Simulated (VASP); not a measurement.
A run of VASP 6.6.1 is set up as follows.

INCAR

```
ALGO = Normal ; EDIFF = 1E-7
ENCUT = 520 ; GGA = PE
ISIF = 2 ; ISMEAR = 0
LASPH = T ; LCHARG = F
LREAL = F ; LWAVE = F
NBANDS = 11 ; NELM = 60
PREC = Accurate ; SIGMA = 0.05
```

File KPOINTS:

```
k-points
0
Gamma
  8 8 8
```

The input POSCAR:

```
Si
1.0
    0.0000000000      2.9536716896      2.5160906986
    2.9536716896      0.0000000000      2.5160906986
    2.9536716896      2.9536716896      0.0000000000
Si
2
Direct
    0.5000000000      0.5000000000      0.5000000000
    0.7500000000      0.7500000000      0.7500000000
```

Potentials or basis: VASP PAW PBE potentials, release 64 (Si).

The run is started by

```bash
$ cat potpaw_PBE.64/Si/POTCAR > POTCAR
$ mpirun -np 1 vasp_std > vasp.out
```

(1) Predict the band gap on the k mesh.

(2) Estimate the pressure.

Results:

(1) none (metal or under the smearing width).

(2) -6.0 GPa.

The PBE single point behind this (2 atoms in its input) took 22 s (wall time) on one MPI rank of Intel Xeon Platinum 8259CL (Skylake/Cascade Lake). The host was shared with other jobs, which can slow a run.
